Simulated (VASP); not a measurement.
# TiPd3 (Pm-3m) in VASP: further runs

The runs below take TiPd3 through single point, with LDA, r2SCAN.

Program: VASP 6.6.1. These are calculated values, not measurements. Logs are shortened: lines on timing, memory, paths and dates and some standing lists are left out, and cuts for length are marked.

**1. The cell of the first run**

It takes space group Pm-3m (No. 221, cubic). The conventional cell has a = 3.946 Å, b = 3.946 Å, c = 3.946 Å, α = 90.00°, β = 90.00°, γ = 90.00°. Around Ti (site symmetry m-3m) lie 12 Pd at 2.79 Å. Around Pd (site symmetry 4/mmm) lie 4 Ti at 2.79 Å and 8 Pd at 2.79 Å.

**2. Single point, LDA (functional LDA, strained and moved within the space group)**

INCAR reads:

```
SYSTEM = TiPd3
  PREC = Accurate
  ENCUT = 520
  EDIFF = 1E-7
  ISMEAR = 0
  SIGMA = 0.1
  LREAL = .False.
  LASPH = .True.
  NELM = 100
  ALGO = Normal
  ISIF = 2
  LWAVE = .False.
  LCHARG = .False.
  GGA = CA
  NBANDS = 29
```

KPOINTS reads:

```
regular mesh
0
Gamma
  12 12 12
  0 0 0
```

POSCAR reads:

```
TiPd3
1.0
    3.9462892000      0.0000000000      0.0000000000
    0.0000000000      3.9462892000      0.0000000000
    0.0000000000      0.0000000000      3.9462892000
Ti Pd
1 3
Direct
    0.0000000000      0.0000000000      0.0000000000
    0.0000000000      0.5000000000      0.5000000000
    0.5000000000      0.0000000000      0.5000000000
    0.5000000000      0.5000000000      0.0000000000
```

Potentials or basis: VASP PAW LDA potentials, release 64 (Ti_sv, Pd).

Run with:

```bash
> cat potpaw_LDA.64/Ti_sv/POTCAR potpaw_LDA.64/Pd/POTCAR > POTCAR
> mpirun -np 1 vasp_std > vasp.out
```

OUTCAR:

```text
SYSTEM = TiPd3
   PREC = Accurate
   ENCUT = 520
   EDIFF = 1E-7
   ISMEAR = 0
   LREAL = .False.
   LASPH = .True.
   NELM = 100
   ISIF = 2
   GGA = CA

 ion  position               nearest neighbor table
   1  0.000  0.000  0.000-   2 2.79   3 2.79   4 2.79   2 2.79   3 2.79   2 2.79   4 2.79   2 2.79
                             3 2.79   4 2.79   3 2.79   4 2.79
   2  0.000  0.500  0.500-   1 2.79   3 2.79   4 2.79   1 2.79   4 2.79   1 2.79   3 2.79   1 2.79
                             3 2.79   4 2.79   4 2.79   3 2.79
   3  0.500  0.000  0.500-   1 2.79   2 2.79   4 2.79   1 2.79   4 2.79   2 2.79   4 2.79   4 2.79
                             1 2.79   2 2.79   1 2.79   2 2.79
   4  0.500  0.500  0.000-   1 2.79   2 2.79   3 2.79   2 2.79   3 2.79   1 2.79   3 2.79   3 2.79
                             1 2.79   2 2.79   2 2.79   1 2.79

  LATTYP: Found a simple cubic cell.
 ALAT       =     3.9462892000

  Lattice vectors:

 A1 = (   3.9462892000,   0.0000000000,   0.0000000000)
 A2 = (   0.0000000000,   3.9462892000,   0.0000000000)
 A3 = (   0.0000000000,   0.0000000000,   3.9462892000)

Analysis of symmetry for initial positions (statically):
=====================================================================
 Subroutine PRICEL returns:
 Original cell was already a primitive cell.

 Routine SETGRP: Setting up the symmetry group for a
 simple cubic supercell.

 Subroutine GETGRP returns: Found 48 space group operations
 (whereof 48 operations were pure point group operations)
 out of a pool of 48 trial point group operations.

The static configuration has the point symmetry O_h .

Analysis of symmetry for dynamics (positions and initial velocities):
=====================================================================
 Subroutine PRICEL returns:
 Original cell was already a primitive cell.

 Routine SETGRP: Setting up the symmetry group for a
 simple cubic supercell.

 Subroutine GETGRP returns: Found 48 space group operations
 (whereof 48 operations were pure point group operations)
 out of a pool of 48 trial point group operations.

The dynamic configuration has the point symmetry O_h .

 Subroutine INISYM returns: Found 48 space group operations
 (whereof 48 operations are pure point group operations),
 and found     1 'primitive' translations

----------------------------------------------------------------------------------------

                                     Primitive cell

  volume of cell :      61.4563

  direct lattice vectors                    reciprocal lattice vectors
     3.946289200  0.000000000  0.000000000     0.253402614  0.000000000  0.000000000
     0.000000000  3.946289200  0.000000000     0.000000000  0.253402614  0.000000000
     0.000000000  0.000000000  3.946289200     0.000000000  0.000000000  0.253402614

  length of vectors
     3.946289200  3.946289200  3.946289200     0.253402614  0.253402614  0.253402614

  position of ions in fractional coordinates (direct lattice)
     0.000000000  0.000000000  0.000000000
     0.000000000  0.500000000  0.500000000
     0.500000000  0.000000000  0.500000000
     0.500000000  0.500000000  0.000000000

  ion indices of the primitive-cell ions
   primitive index   ion index
                 1           1
                 2           2
                 3           3
                 4           4

----------------------------------------------------------------------------------------

 KPOINTS: regular mesh

Automatic generation of k-mesh.
 Grid dimensions read from file:
 generate k-points for:   12   12   12

 Generating k-lattice:

  Cartesian coordinates                     Fractional coordinates (reciprocal lattice)
     0.021116885  0.000000000  0.000000000     0.083333333  0.000000000  0.000000000
     0.000000000  0.021116885  0.000000000     0.000000000  0.083333333  0.000000000
     0.000000000  0.000000000  0.021116885     0.000000000  0.000000000  0.083333333

  Length of vectors
     0.021116885  0.021116885  0.021116885

  Shift w.r.t. Gamma in fractional coordinates (k-lattice)
     0.000000000  0.000000000  0.000000000

 Subroutine IBZKPT returns following result:
 ===========================================

 Found     84 irreducible k-points:

 Following reciprocal coordinates:
            Coordinates               Weight
  0.000000  0.000000  0.000000      1.000000
  0.083333  0.000000  0.000000      6.000000
  0.166667  0.000000  0.000000      6.000000
  0.250000  0.000000  0.000000      6.000000
  0.333333  0.000000  0.000000      6.000000
  0.416667  0.000000  0.000000      6.000000
[... 16 lines left out ...]
  0.333333  0.333333  0.000000     12.000000
  0.416667  0.333333  0.000000     24.000000
 [... further k-points ...]
   k-points           NKPTS =     84   k-points in BZ     NKDIM =     84   number of bands    NBANDS=     29
   number of dos      NEDOS =    301   number of ions     NIONS =      4
   total plane-waves  NPLWV =  27000
   dimension x,y,z NGX =    30 NGY =   30 NGZ =   30
   dimension x,y,z NGXF=    60 NGYF=   60 NGZF=   60
   ions per type =               1   3
   NGX,Y,Z   is equivalent  to a cutoff of  12.64, 12.64, 12.64 a.u.
   NGXF,Y,Z  is equivalent  to a cutoff of  25.28, 25.28, 25.28 a.u.
 SYSTEM =  TiPd3
   PREC   = accura    normal or accurate (medium, high low for compatibility)
   ISTART =      0    job   : 0-new  1-cont  2-samecut
   ICHARG =      2    charge: 1-file 2-atom 10-const
   ISPIN  =      1    spin polarized calculation?
   LNONCOLLINEAR =      F non collinear calculations
   LSORBIT =      F    spin-orbit coupling
   LASPH  =      T    aspherical Exc in radial PAW
   ENCUT  =  520.0 eV  38.22 Ry    6.18 a.u.   7.34  7.34  7.34*2*pi/ulx,y,z
   NELM   =    100;   NELMIN=  2; NELMDL= -5     # of ELM steps
   EDIFF  = 0.1E-06   stopping-criterion for ELM
   LREAL  =      F    real-space projection
   EDIFFG = 0.1E-05   stopping-criterion for IOM
   NSW    =      0    number of steps for IOM
   IBRION =     -1    ionic relax: 0-MD 1-quasi-New 2-CG
   NFREE  =      0    steps in history (QN), initial steepest desc. (CG)
   ISIF   =      2    stress and relaxation
   ISYM   =      2    0-nonsym 1-usesym 2-fastsym
   POTIM  = 0.5000    time-step for ionic-motion
   TEBEG  =    0.0;   TEEND  =   0.0 temperature during run
   PSTRESS=    0.0 pullay stress
   NELECT =      42.0000    total number of electrons
   NUPDOWN=      -1.0000    fix difference up-down
   EMIN   =  10.00;   EMAX   =-10.00  energy-range for DOS
   EFERMI =   0.00;   METHOD = LEGACY
   ISMEAR =     0;   SIGMA  =   0.10  broadening in eV -4-tet -1-fermi 0-gaus
   EFERMI_NEDOS =   21; number of points for ismear=-14 and -15
   IALGO  =     38    algorithm
   IMIX   =      4    mixing-type and parameters
     AMIX     =   0.40;   BMIX     =  1.00
     AMIX_MAG =   1.60;   BMIX_MAG =  1.00
  volume/ion in A,a.u.               =      15.36       103.68
  Fermi-wavevector in a.u.,A,eV,Ry     =   1.442012  2.725008 28.291954  2.079400
  Thomas-Fermi vector in A             =   2.560580
   LORBIT       =      0    0 simple, 1 ext, 2 COOP (PROOUT), +10 PAW based schemes
   GGA     = CA    functional components
   LHFCALC =     F    Hartree Fock is set to
   AEXX    =    0.0000 exact exchange contribution
   IVDW    =     0    specifies the selected vdW correction
   LEPSILON=     F    determine dielectric tensor
   LRPA    =     F    only Hartree local field effects (RPA)
 non-spin polarized calculation
 Gauss-broadening in eV      SIGMA  =   0.10
  energy-cutoff  :      520.00
  volume of cell :       61.46
 maximum number of plane-waves:      1675
 NGX is ok and might be reduce to    30
   NGX = 15   NGY = 15   NGZ = 15

 number of electron      42.0000004 magnetization

 Free energy of the ion-electron system (eV)
  ---------------------------------------------------
  ext. energy  EPLUGINS =         0.00000000
  ---------------------------------------------------
  free energy    TOTEN  =       -30.54765693 eV

  energy without entropy =      -30.54123437  energy(sigma->0) =      -30.54444565

 E-fermi :   9.9532     XC(G=0): -13.0605

 val. band max:        9.9090587396   @ k =   0.5000   0.0833   0.0833
 cond. band min:       9.9721115745   @ k =   0.4167   0.0833   0.0000
 fundamental gap:      0.0630528349
 Fermi energy:         9.9532467547

 k-point     1 :       0.0000    0.0000    0.0000
  band No.  band energies     occupation
      1     -47.5849      2.00000
      2     -24.1668      2.00000
      3     -24.1668      2.00000
      4     -24.1668      2.00000
      5       2.2671      2.00000
      6       4.0856      2.00000
[... 21 lines left out ...]
     28      12.3433      0.00000
     29      19.3215      0.00000

 k-point     2 :       0.0833    0.0000    0.0000
  band No.  band energies     occupation
      1     -47.5849      2.00000
      2     -24.1681      2.00000
      3     -24.1670      2.00000
      4     -24.1670      2.00000
      5       2.3492      2.00000
      6       4.1322      2.00000
[... 21 lines left out ...]
     28      12.8272      0.00000
     29      19.2922      0.00000

 k-point     3 :       0.1667    0.0000    0.0000
  band No.  band energies     occupation
      1     -47.5846      2.00000
      2     -24.1718      2.00000
      3     -24.1674      2.00000
      4     -24.1674      2.00000
      5       2.5905      2.00000
      6       4.2654      2.00000
[... 21 lines left out ...]
     28      13.6859      0.00000
     29      19.2056      0.00000

 k-point     4 :       0.2500    0.0000    0.0000
  band No.  band energies     occupation
      1     -47.5843      2.00000
      2     -24.1768      2.00000
      3     -24.1680      2.00000
      4     -24.1680      2.00000
      5       2.9749      2.00000
      6       4.4593      2.00000
[... 597 lines left out ...]
     28      14.6474      0.00000
     29      18.9323      0.00000

 k-point    23 :       0.3333    0.3333    0.0000
  band No.  band energies     occupation
      1     -47.5834      2.00000
      2     -24.1810      2.00000
      3     -24.1785      2.00000
      4     -24.1702      2.00000
      5       4.4032      2.00000
      6       5.1388      2.00000
[... 21 lines left out ...]
     28      15.2091      0.00000
     29      17.8819      0.00000

 k-point    24 :       0.4167    0.3333    0.0000
  band No.  band energies     occupation
      1     -47.5833      2.00000
      2     -24.1827      2.00000
      3     -24.1791      2.00000
      4     -24.1706      2.00000
      5       4.7988      2.00000
      6       5.3267      2.00000
[... 21 lines left out ...]
     28      14.4004      0.00000
     29      18.7981      0.00000

 [... further k-points ...]
[... 5 lines left out ...]
  --------------------------------------------------------------------------------------
  -------------------------------------------------------------------------------------
  Total       -6.0162873     -6.0162873     -6.0162873      0.0000000      0.0000000     -0.0000000
  in kB     -156.8456305   -156.8456305   -156.8456305      0.0000000      0.0000000     -0.0000000
  external PRESSURE =    -156.8456305 kB  Pullay stress =       0.0000000 kB

 VOLUME and BASIS-vectors are now :
 -----------------------------------------------------------------------------
  energy-cutoff  :      520.00
  volume of cell :       61.46
      direct lattice vectors                 reciprocal lattice vectors
     3.946289200  0.000000000  0.000000000     0.253402614  0.000000000  0.000000000
     0.000000000  3.946289200  0.000000000     0.000000000  0.253402614  0.000000000
     0.000000000  0.000000000  3.946289200     0.000000000  0.000000000  0.253402614

 POSITION                                       TOTAL-FORCE (eV/Angst)
 -----------------------------------------------------------------------------------
      0.00000      0.00000      0.00000         0.000000      0.000000      0.000000
      0.00000      1.97314      1.97314         0.000000      0.000000      0.000000
      1.97314      0.00000      1.97314         0.000000      0.000000      0.000000
      1.97314      1.97314      0.00000         0.000000      0.000000      0.000000
 -----------------------------------------------------------------------------------
    total drift:                                0.000000      0.000000     -0.000000

  FREE ENERGIE OF THE ION-ELECTRON SYSTEM (eV)
  ---------------------------------------------------
  free  energy   TOTEN  =       -30.5476569349 eV

  energy  without entropy=      -30.5412343665  energy(sigma->0) =      -30.54444565
```

Run time: 1.7 min. Hardware: 1 thread of AMD EPYC 7R43 (Zen 3), shared host; peak memory 0.21 GiB.

Results:

| Item | Value |
| --- | --- |
| Free energy | -30.5477 eV |
| Pressure | -15.7 GPa |
| Band gap on the k mesh | none (metal or under the smearing width) |

Caveat: so large a pressure means that the cell lies far from this level's equilibrium, or that cutoff or potentials fall short.

**3. Single point, r2SCAN (functional r2SCAN, strained and moved within the space group)**

POSCAR reads:

```
TiPd3
1.0
    3.9099992000      0.0000000000      0.0000000000
    0.0000000000      3.9099992000      0.0000000000
    0.0000000000      0.0000000000      3.9099992000
Ti Pd
1 3
Direct
    0.0000000000      0.0000000000      0.0000000000
    0.0000000000      0.5000000000      0.5000000000
    0.5000000000      0.0000000000      0.5000000000
    0.5000000000      0.5000000000      0.0000000000
```

INCAR.step1 reads:

```
PREC = Accurate
ENCUT = 520
ISMEAR = 0
SIGMA = 0.1
LREAL = False
LASPH = True
NELM = 100
NBANDS = 29
GGA = PE
ALGO = Normal
EDIFF = 1E-4
LWAVE = True
LCHARG = False
```

INCAR.step2 reads:

```
PREC = Accurate
ENCUT = 520
EDIFF = 1E-7
ISMEAR = 0
SIGMA = 0.1
LREAL = False
LASPH = True
NELM = 100
ALGO = Normal
ISIF = 2
LWAVE = False
LCHARG = True
METAGGA = R2SCAN
LMIXTAU = True
LELF = True
LVHAR = True
NBANDS = 29
ISTART = 1
```

KPOINTS reads:

```
regular mesh
0
Gamma
  12 12 12
```

Potentials or basis: VASP PAW PBE potentials, release 64 (Ti_sv, Pd).

Run with:

```bash
> cat potpaw_PBE.64/Ti_sv/POTCAR potpaw_PBE.64/Pd/POTCAR > POTCAR
> cp INCAR.step1 INCAR
> mpirun -np 1 vasp_std > vasp.out
> cp INCAR.step2 INCAR
> mpirun -np 1 vasp_std > vasp.out
```

Wall time 7.8 min (1 thread of Intel Xeon Platinum 8259CL at 2.50GHz (Skylake/Cascade Lake), shared host); peak memory 0.27 GiB.

The run converged. Its results:

```
Free energy            : -84.4514 eV
Pressure               : -1.8 GPa
Band gap on the k mesh : none (metal or under the smearing width)
```

Levels at points of the mesh, in eV from the Fermi level:
```csv
k point,band 19,band 20,band 21,band 22,band 23,band 24
"(0.00, 0.00, 0.00)",-0.71,-0.71,1.16,1.16,1.71,1.71
"(0.50, 0.00, 0.00)",-2.53,-1.74,-0.71,-0.14,-0.14,0.59
"(0.50, 0.50, 0.00)",-2.51,-2.30,-2.11,0.20,0.20,0.58
"(0.50, 0.50, 0.50)",-1.09,-0.03,-0.03,-0.03,0.34,0.89
```

Caveat: the PAW data sets were made with another functional, which shifts forces and pressure a little.
